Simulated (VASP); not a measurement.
# TlS (Pm-3m) in VASP: further runs

Runs on TlS. Level: r2SCAN. Tasks: single point, relaxation of cell and atoms.

All numbers are computed with VASP 6.6.1; they aren't measurements. Logs are shortened: lines on timing, memory, paths and dates and some standing lists are left out, and cuts for length are marked.

### Step 1. The cell of the first run

The structure is cubic, space group Pm-3m (No. 221). Conventional cell: a = 3.565 Å, b = 3.565 Å, c = 3.565 Å, α = 90.00°, β = 90.00°, γ = 90.00°. Within 4.1 Å of Tl (site symmetry m-3m) lie 8 S at 3.09 Å and 6 Tl at 3.57 Å. Within 4.1 Å of S (site symmetry m-3m) lie 8 Tl at 3.09 Å and 6 S at 3.57 Å.

### Step 2. Single point, r2SCAN

POSCAR reads:

```
TlS
1.0
    3.5652866873      0.0000000000      0.0000000000
    0.0000000000      3.5652866873      0.0000000000
    0.0000000000      0.0000000000      3.5652866873
Tl S
1 1
Direct
    0.5000000000      0.5000000000      0.5000000000
    0.0000000000      0.0000000000      0.0000000000
```

INCAR.step1 reads:

```
PREC = Accurate
ENCUT = 520
ISMEAR = -1
SIGMA = 0.02
LREAL = F
LASPH = T
NELM = 80
NBANDS = 16
GGA = PE
ALGO = Normal
EDIFF = 1E-4
LWAVE = T
LCHARG = F
```

INCAR.step2 reads:

```
PREC = Accurate
ENCUT = 520
EDIFF = 1E-6
ISMEAR = -1
SIGMA = 0.02
LREAL = F
LASPH = T
NELM = 80
ALGO = Normal
ISIF = 2
LWAVE = F
LCHARG = F
METAGGA = R2SCAN
LMIXTAU = T
NBANDS = 16
ISTART = 1
```

KPOINTS reads:

```
Automatic mesh
0
Gamma
  7 7 7
```

Potentials or basis: VASP PAW PBE potentials, release 64 (Tl_d, S).

Run with:

```
cat potpaw_PBE.64/Tl_d/POTCAR potpaw_PBE.64/S/POTCAR > POTCAR
cp INCAR.step1 INCAR
mpirun -np 1 vasp_std > vasp.out
cp INCAR.step2 INCAR
mpirun -np 1 vasp_std > vasp.out
```

OUTCAR:

```text
PREC = Accurate
   ENCUT = 520
   EDIFF = 1E-6
   ISMEAR = -1
   LREAL = F
   LASPH = T
   NELM = 80
   ISIF = 2
   METAGGA = R2SCAN
   ISTART = 1

 ion  position               nearest neighbor table
   1  0.500  0.500  0.500-   2 3.09   2 3.09   2 3.09   2 3.09   2 3.09   2 3.09   2 3.09   2 3.09

   2  0.000  0.000  0.000-   1 3.09   1 3.09   1 3.09   1 3.09   1 3.09   1 3.09   1 3.09   1 3.09

  LATTYP: Found a simple cubic cell.
 ALAT       =     3.5652866873

  Lattice vectors:

 A1 = (   3.5652866873,   0.0000000000,   0.0000000000)
 A2 = (   0.0000000000,   3.5652866873,   0.0000000000)
 A3 = (   0.0000000000,   0.0000000000,   3.5652866873)

Analysis of symmetry for initial positions (statically):
=====================================================================
 Subroutine PRICEL returns:
 Original cell was already a primitive cell.

 Routine SETGRP: Setting up the symmetry group for a
 simple cubic supercell.

 Subroutine GETGRP returns: Found 48 space group operations
 (whereof 48 operations were pure point group operations)
 out of a pool of 48 trial point group operations.

The static configuration has the point symmetry O_h .

Analysis of symmetry for dynamics (positions and initial velocities):
=====================================================================
 Subroutine PRICEL returns:
 Original cell was already a primitive cell.

 Routine SETGRP: Setting up the symmetry group for a
 simple cubic supercell.

 Subroutine GETGRP returns: Found 48 space group operations
 (whereof 48 operations were pure point group operations)
 out of a pool of 48 trial point group operations.

The dynamic configuration has the point symmetry O_h .

 Subroutine INISYM returns: Found 48 space group operations
 (whereof 48 operations are pure point group operations),
 and found     1 'primitive' translations

----------------------------------------------------------------------------------------

                                     Primitive cell

  volume of cell :      45.3193

  direct lattice vectors                    reciprocal lattice vectors
     3.565286687  0.000000000  0.000000000     0.280482353  0.000000000  0.000000000
     0.000000000  3.565286687  0.000000000     0.000000000  0.280482353  0.000000000
     0.000000000  0.000000000  3.565286687     0.000000000  0.000000000  0.280482353

  length of vectors
     3.565286687  3.565286687  3.565286687     0.280482353  0.280482353  0.280482353

  position of ions in fractional coordinates (direct lattice)
     0.500000000  0.500000000  0.500000000
     0.000000000  0.000000000  0.000000000

  ion indices of the primitive-cell ions
   primitive index   ion index
                 1           1
                 2           2

----------------------------------------------------------------------------------------

 KPOINTS: Automatic mesh

Automatic generation of k-mesh.
 Grid dimensions read from file:
 generate k-points for:    7    7    7

 Generating k-lattice:

  Cartesian coordinates                     Fractional coordinates (reciprocal lattice)
     0.040068908  0.000000000  0.000000000     0.142857143  0.000000000  0.000000000
     0.000000000  0.040068908  0.000000000     0.000000000  0.142857143  0.000000000
     0.000000000  0.000000000  0.040068908     0.000000000  0.000000000  0.142857143

  Length of vectors
     0.040068908  0.040068908  0.040068908

  Shift w.r.t. Gamma in fractional coordinates (k-lattice)
     0.000000000  0.000000000  0.000000000

 Subroutine IBZKPT returns following result:
 ===========================================

 Found     20 irreducible k-points:

 Following reciprocal coordinates:
            Coordinates               Weight
  0.000000  0.000000  0.000000      1.000000
  0.142857  0.000000  0.000000      6.000000
  0.285714  0.000000  0.000000      6.000000
  0.428571  0.000000  0.000000      6.000000
  0.142857  0.142857  0.000000     12.000000
  0.285714  0.142857  0.000000     24.000000
[... 12 lines left out ...]
  0.428571  0.428571  0.285714     24.000000
  0.428571  0.428571  0.428571      8.000000
   k-points           NKPTS =     20   k-points in BZ     NKDIM =     20   number of bands    NBANDS=     16
   number of dos      NEDOS =    301   number of ions     NIONS =      2
   total plane-waves  NPLWV =  21952
   dimension x,y,z NGX =    28 NGY =   28 NGZ =   28
   dimension x,y,z NGXF=    56 NGYF=   56 NGZF=   56
   ions per type =               1   1
   NGX,Y,Z   is equivalent  to a cutoff of  13.06, 13.06, 13.06 a.u.
   NGXF,Y,Z  is equivalent  to a cutoff of  26.11, 26.11, 26.11 a.u.
 SYSTEM =  unknown system
   PREC   = accura    normal or accurate (medium, high low for compatibility)
   ISTART =      1    job   : 0-new  1-cont  2-samecut
   ICHARG =      0    charge: 1-file 2-atom 10-const
   ISPIN  =      1    spin polarized calculation?
   LNONCOLLINEAR =      F non collinear calculations
   LSORBIT =      F    spin-orbit coupling
   LASPH  =      T    aspherical Exc in radial PAW
   ENCUT  =  520.0 eV  38.22 Ry    6.18 a.u.   6.63  6.63  6.63*2*pi/ulx,y,z
   NELM   =     80;   NELMIN=  2; NELMDL=  0     # of ELM steps
   EDIFF  = 0.1E-05   stopping-criterion for ELM
   LREAL  =      F    real-space projection
   EDIFFG = 0.1E-04   stopping-criterion for IOM
   NSW    =      0    number of steps for IOM
   IBRION =     -1    ionic relax: 0-MD 1-quasi-New 2-CG
   NFREE  =      0    steps in history (QN), initial steepest desc. (CG)
   ISIF   =      2    stress and relaxation
   ISYM   =      2    0-nonsym 1-usesym 2-fastsym
   POTIM  = 0.5000    time-step for ionic-motion
   TEBEG  =    0.0;   TEEND  =   0.0 temperature during run
   PSTRESS=    0.0 pullay stress
   NELECT =      19.0000    total number of electrons
   NUPDOWN=      -1.0000    fix difference up-down
   EMIN   =  10.00;   EMAX   =-10.00  energy-range for DOS
   EFERMI =   0.00;   METHOD = LEGACY
   ISMEAR =    -1;   SIGMA  =   0.02  broadening in eV -4-tet -1-fermi 0-gaus
   EFERMI_NEDOS =   21; number of points for ismear=-14 and -15
   IALGO  =     38    algorithm
   IMIX   =      4    mixing-type and parameters
     AMIX     =   0.40;   BMIX     =  1.00
     AMIX_MAG =   1.60;   BMIX_MAG =  1.00
  volume/ion in A,a.u.               =      22.66       152.91
  Fermi-wavevector in a.u.,A,eV,Ry     =   1.225269  2.315423 20.426223  1.501285
  Thomas-Fermi vector in A             =   2.360313
   LORBIT       =      0    0 simple, 1 ext, 2 COOP (PROOUT), +10 PAW based schemes
   METAGGA = R2SCAN    functional components
   LHFCALC =     F    Hartree Fock is set to
   AEXX    =    0.0000 exact exchange contribution
   IVDW    =     0    specifies the selected vdW correction
   LEPSILON=     F    determine dielectric tensor
   LRPA    =     F    only Hartree local field effects (RPA)
 non-spin polarized calculation
  energy-cutoff  :      520.00
  volume of cell :       45.32
 maximum number of plane-waves:      1241
 NGX is ok and might be reduce to    28
   NGX = 13   NGY = 13   NGZ = 13

 number of electron      19.0000001 magnetization

 Free energy of the ion-electron system (eV)
  ---------------------------------------------------
  ext. energy  EPLUGINS =         0.00000000
  ---------------------------------------------------
  free energy    TOTEN  =       -61.26919201 eV

  energy without entropy =      -61.26693514  energy(sigma->0) =      -61.26806357

 E-fermi :   5.3856     XC(G=0): -10.9519

 val. band max:        5.3709392320   @ k =   0.4286   0.4286   0.0000
 cond. band min:       5.5485456129   @ k =   0.2857   0.0000   0.0000
 fundamental gap:      0.1776063810
 Fermi energy:         5.3855919550

 k-point     1 :       0.0000    0.0000    0.0000
  band No.  band energies     occupation
      1      -7.9411      2.00000
      2      -5.7834      2.00000
      3      -5.7834      2.00000
      4      -5.3448      2.00000
      5      -5.3448      2.00000
      6      -5.3448      2.00000
[... 8 lines left out ...]
     15      15.3851      0.00000
     16      20.0028      0.00000

 k-point     2 :       0.1429    0.0000    0.0000
  band No.  band energies     occupation
      1      -7.7854      2.00000
      2      -5.7770      2.00000
      3      -5.7263      2.00000
      4      -5.3776      2.00000
      5      -5.3776      2.00000
      6      -5.3415      2.00000
[... 8 lines left out ...]
     15      15.2252      0.00000
     16      19.9384      0.00000

 k-point     3 :       0.2857    0.0000    0.0000
  band No.  band energies     occupation
      1      -7.3816      2.00000
      2      -5.7625      2.00000
      3      -5.6055      2.00000
      4      -5.4495      2.00000
      5      -5.4495      2.00000
      6      -5.3341      2.00000
[... 8 lines left out ...]
     15      17.1906      0.00000
     16      19.1779      0.00000

 k-point     4 :       0.4286    0.0000    0.0000
  band No.  band energies     occupation
      1      -6.9710      2.00000
      2      -5.7509      2.00000
      3      -5.5314      2.00000
      4      -5.5057      2.00000
      5      -5.5057      2.00000
      6      -5.3282      2.00000
[... 8 lines left out ...]
     15      18.1218      0.00000
     16      19.6837      0.00000
[... 248 lines left out ...]
 k-point    18 :       0.4286    0.2857    0.2857
  band No.  band energies     occupation
      1      -6.7759      2.00000
      2      -5.6408      2.00000
      3      -5.5609      2.00000
      4      -5.4308      2.00000
      5      -5.3125      2.00000
      6      -4.9527      2.00000
[... 8 lines left out ...]
     15      17.6025      0.00000
     16      18.8759      0.00000

 k-point    19 :       0.4286    0.4286    0.2857
  band No.  band energies     occupation
      1      -6.6356      2.00000
      2      -5.6454      2.00000
      3      -5.6292      2.00000
      4      -5.3695      2.00000
      5      -5.2322      2.00000
      6      -4.9870      2.00000
[... 8 lines left out ...]
     15      19.7411      0.00000
     16      19.8665      0.00000

 k-point    20 :       0.4286    0.4286    0.4286
  band No.  band energies     occupation
      1      -6.2603      2.00000
      2      -5.7176      2.00000
      3      -5.7176      2.00000
      4      -5.3058      2.00000
      5      -5.2287      2.00000
      6      -5.2287      2.00000
[... 8 lines left out ...]
     15      20.8188      0.00000
     16      20.8894      0.00000

------------------------ aborting loop because EDIFF is reached ----------------------------------------

  FORCE on cell =-STRESS in cart. coord.  units (eV):
  Direction    XX          YY          ZZ          XY          YZ          ZX
  --------------------------------------------------------------------------------------
  -------------------------------------------------------------------------------------
  Total        0.0037393      0.0037393      0.0037393      0.0000000      0.0000000     -0.0000000
  in kB        0.1321945      0.1321945      0.1321945      0.0000000      0.0000000     -0.0000000
  external PRESSURE =       0.1321945 kB  Pullay stress =       0.0000000 kB

 VOLUME and BASIS-vectors are now :
 -----------------------------------------------------------------------------
  energy-cutoff  :      520.00
  volume of cell :       45.32
      direct lattice vectors                 reciprocal lattice vectors
     3.565286687  0.000000000  0.000000000     0.280482353  0.000000000  0.000000000
     0.000000000  3.565286687  0.000000000     0.000000000  0.280482353  0.000000000
     0.000000000  0.000000000  3.565286687     0.000000000  0.000000000  0.280482353

 POSITION                                       TOTAL-FORCE (eV/Angst)
 -----------------------------------------------------------------------------------
      1.78264      1.78264      1.78264         0.000000      0.000000      0.000000
      0.00000      0.00000      0.00000         0.000000      0.000000      0.000000
 -----------------------------------------------------------------------------------
    total drift:                                0.000000      0.000000      0.000000

  FREE ENERGIE OF THE ION-ELECTRON SYSTEM (eV)
  ---------------------------------------------------
  free  energy   TOTEN  =       -61.2691920083 eV

  energy  without entropy=      -61.2669351404  energy(sigma->0) =      -61.26806357
```

Wall time 94 s (1 thread of Oxide Virtual Turin-like, shared host); peak memory 0.13 GiB.

What came out:

```yaml
Free_energy: -61.2692 eV
Pressure: 0.0 GPa
Band_gap_on_the_k_mesh: zero (an odd number of electrons rules out a gap without spin polarisation)
```

Levels at points of the mesh, in eV from the Fermi level:
```tsv
k point	band 6	band 7	band 8	band 9	band 10	band 11	band 12	band 13
(0.00, 0.00, 0.00)	-10.73	-3.93	-1.14	-1.14	-1.14	7.37	7.37	10.00
```

Caveat: the PAW data sets were made with another functional, which shifts forces and pressure a little; spin-orbit coupling is left out, which moves the levels of the heavy elements.

### Step 3. Relaxation of cell and atoms, r2SCAN

This run uses another cell than the first one, of 23.24 Å³/atom.

POSCAR reads:

```
TlS
1.0
    3.5956350000      0.0000000000      0.0000000000
    0.0000000000      3.5956350000      0.0000000000
    0.0000000000      0.0000000000      3.5956350000
Tl S
1 1
Direct
    0.5000000000      0.5000000000      0.5000000000
    0.0000000000      0.0000000000      0.0000000000
```

INCAR.step1 reads:

```
SYSTEM = TlS
  ALGO = Normal
  EDIFF = 1E-4
  ENCUT = 600
  GGA = PE
  ISMEAR = -1
  LASPH = .TRUE.
  LCHARG = .FALSE.
  LREAL = .FALSE.
  LWAVE = .TRUE.
  NELM = 60
  PREC = Accurate
  SIGMA = 0.02
```

INCAR.step2 reads:

```
SYSTEM = TlS
  ALGO = Normal
  EDIFF = 1E-6
  EDIFFG = -0.02
  ENCUT = 600
  IBRION = 2
  ISIF = 3
  ISMEAR = -1
  ISTART = 1
  LASPH = .TRUE.
  LCHARG = .FALSE.
  LMIXTAU = .TRUE.
  LREAL = .FALSE.
  LWAVE = .FALSE.
  METAGGA = R2SCAN
  NELM = 60
  NSW = 80
  PREC = Accurate
  SIGMA = 0.02
```

KPOINTS reads:

```
k-points
0
G
  7 7 7
  0 0 0
```

Potentials or basis: VASP PAW PBE potentials, release 64 (Tl_d, S).

Run with:

```
cat potpaw_PBE.64/Tl_d/POTCAR potpaw_PBE.64/S/POTCAR > POTCAR
cp INCAR.step1 INCAR
mpirun -np 1 vasp_std > vasp.out
cp INCAR.step2 INCAR
mpirun -np 1 vasp_std > vasp.out
```

Wall time 2.9 min (1 thread of Oxide Virtual Turin-like, shared host); peak memory 0.15 GiB.

Results (log left out):

```
Free energy                           : -61.2697 eV
Relaxed volume                        : 22.68 Å³/atom
Relaxed cell                          : a = 3.566 Å, b = 3.566 Å, c = 3.566 Å, α = 90.00°, β = 90.00°, γ = 90.00°
Space group after relaxing (to 0.1 Å) : Pm-3m (No. 221)
Energy gained by relaxing             : 2.1 meV/atom
Ionic steps                           : 2
Pressure after relaxing               : 0.0 GPa
Band gap on the k mesh                : zero (an odd number of electrons rules out a gap without spin polarisation)
```

The path:
```tsv
step	energy change (eV)	largest force (eV/Å)	pressure (GPa)	volume (Å³)
1	0.0000	0.0000	-1.17	46.49
2	-0.0041	0.0000	0.04	45.35
```

Final structure:
```xyz
2
Lattice="3.5662 0.0000 0.0000 0.0000 3.5662 0.0000 0.0000 0.0000 3.5662" Properties=species:S:1:pos:R:3 pbc="T T T"
Tl    1.7831    1.7831    1.7831
S     0.0000    0.0000    0.0000
```

Levels at points of the mesh, in eV from the Fermi level:
| k point | band 5 | band 6 | band 7 | band 8 | band 9 | band 10 | band 11 | band 12 | band 13 |
| --- | --- | --- | --- | --- | --- | --- | --- | --- | --- |
| (0.00, 0.00, 0.00) | -10.73 | -10.73 | -3.93 | -1.14 | -1.14 | -1.14 | 7.38 | 7.38 | 9.99 |

Caveat: the PAW data sets were made with another functional, which shifts forces and pressure a little; spin-orbit coupling is left out, which moves the levels of the heavy elements.

The gap in the log of VASP goes by the Fermi energy; the results here count the filled bands.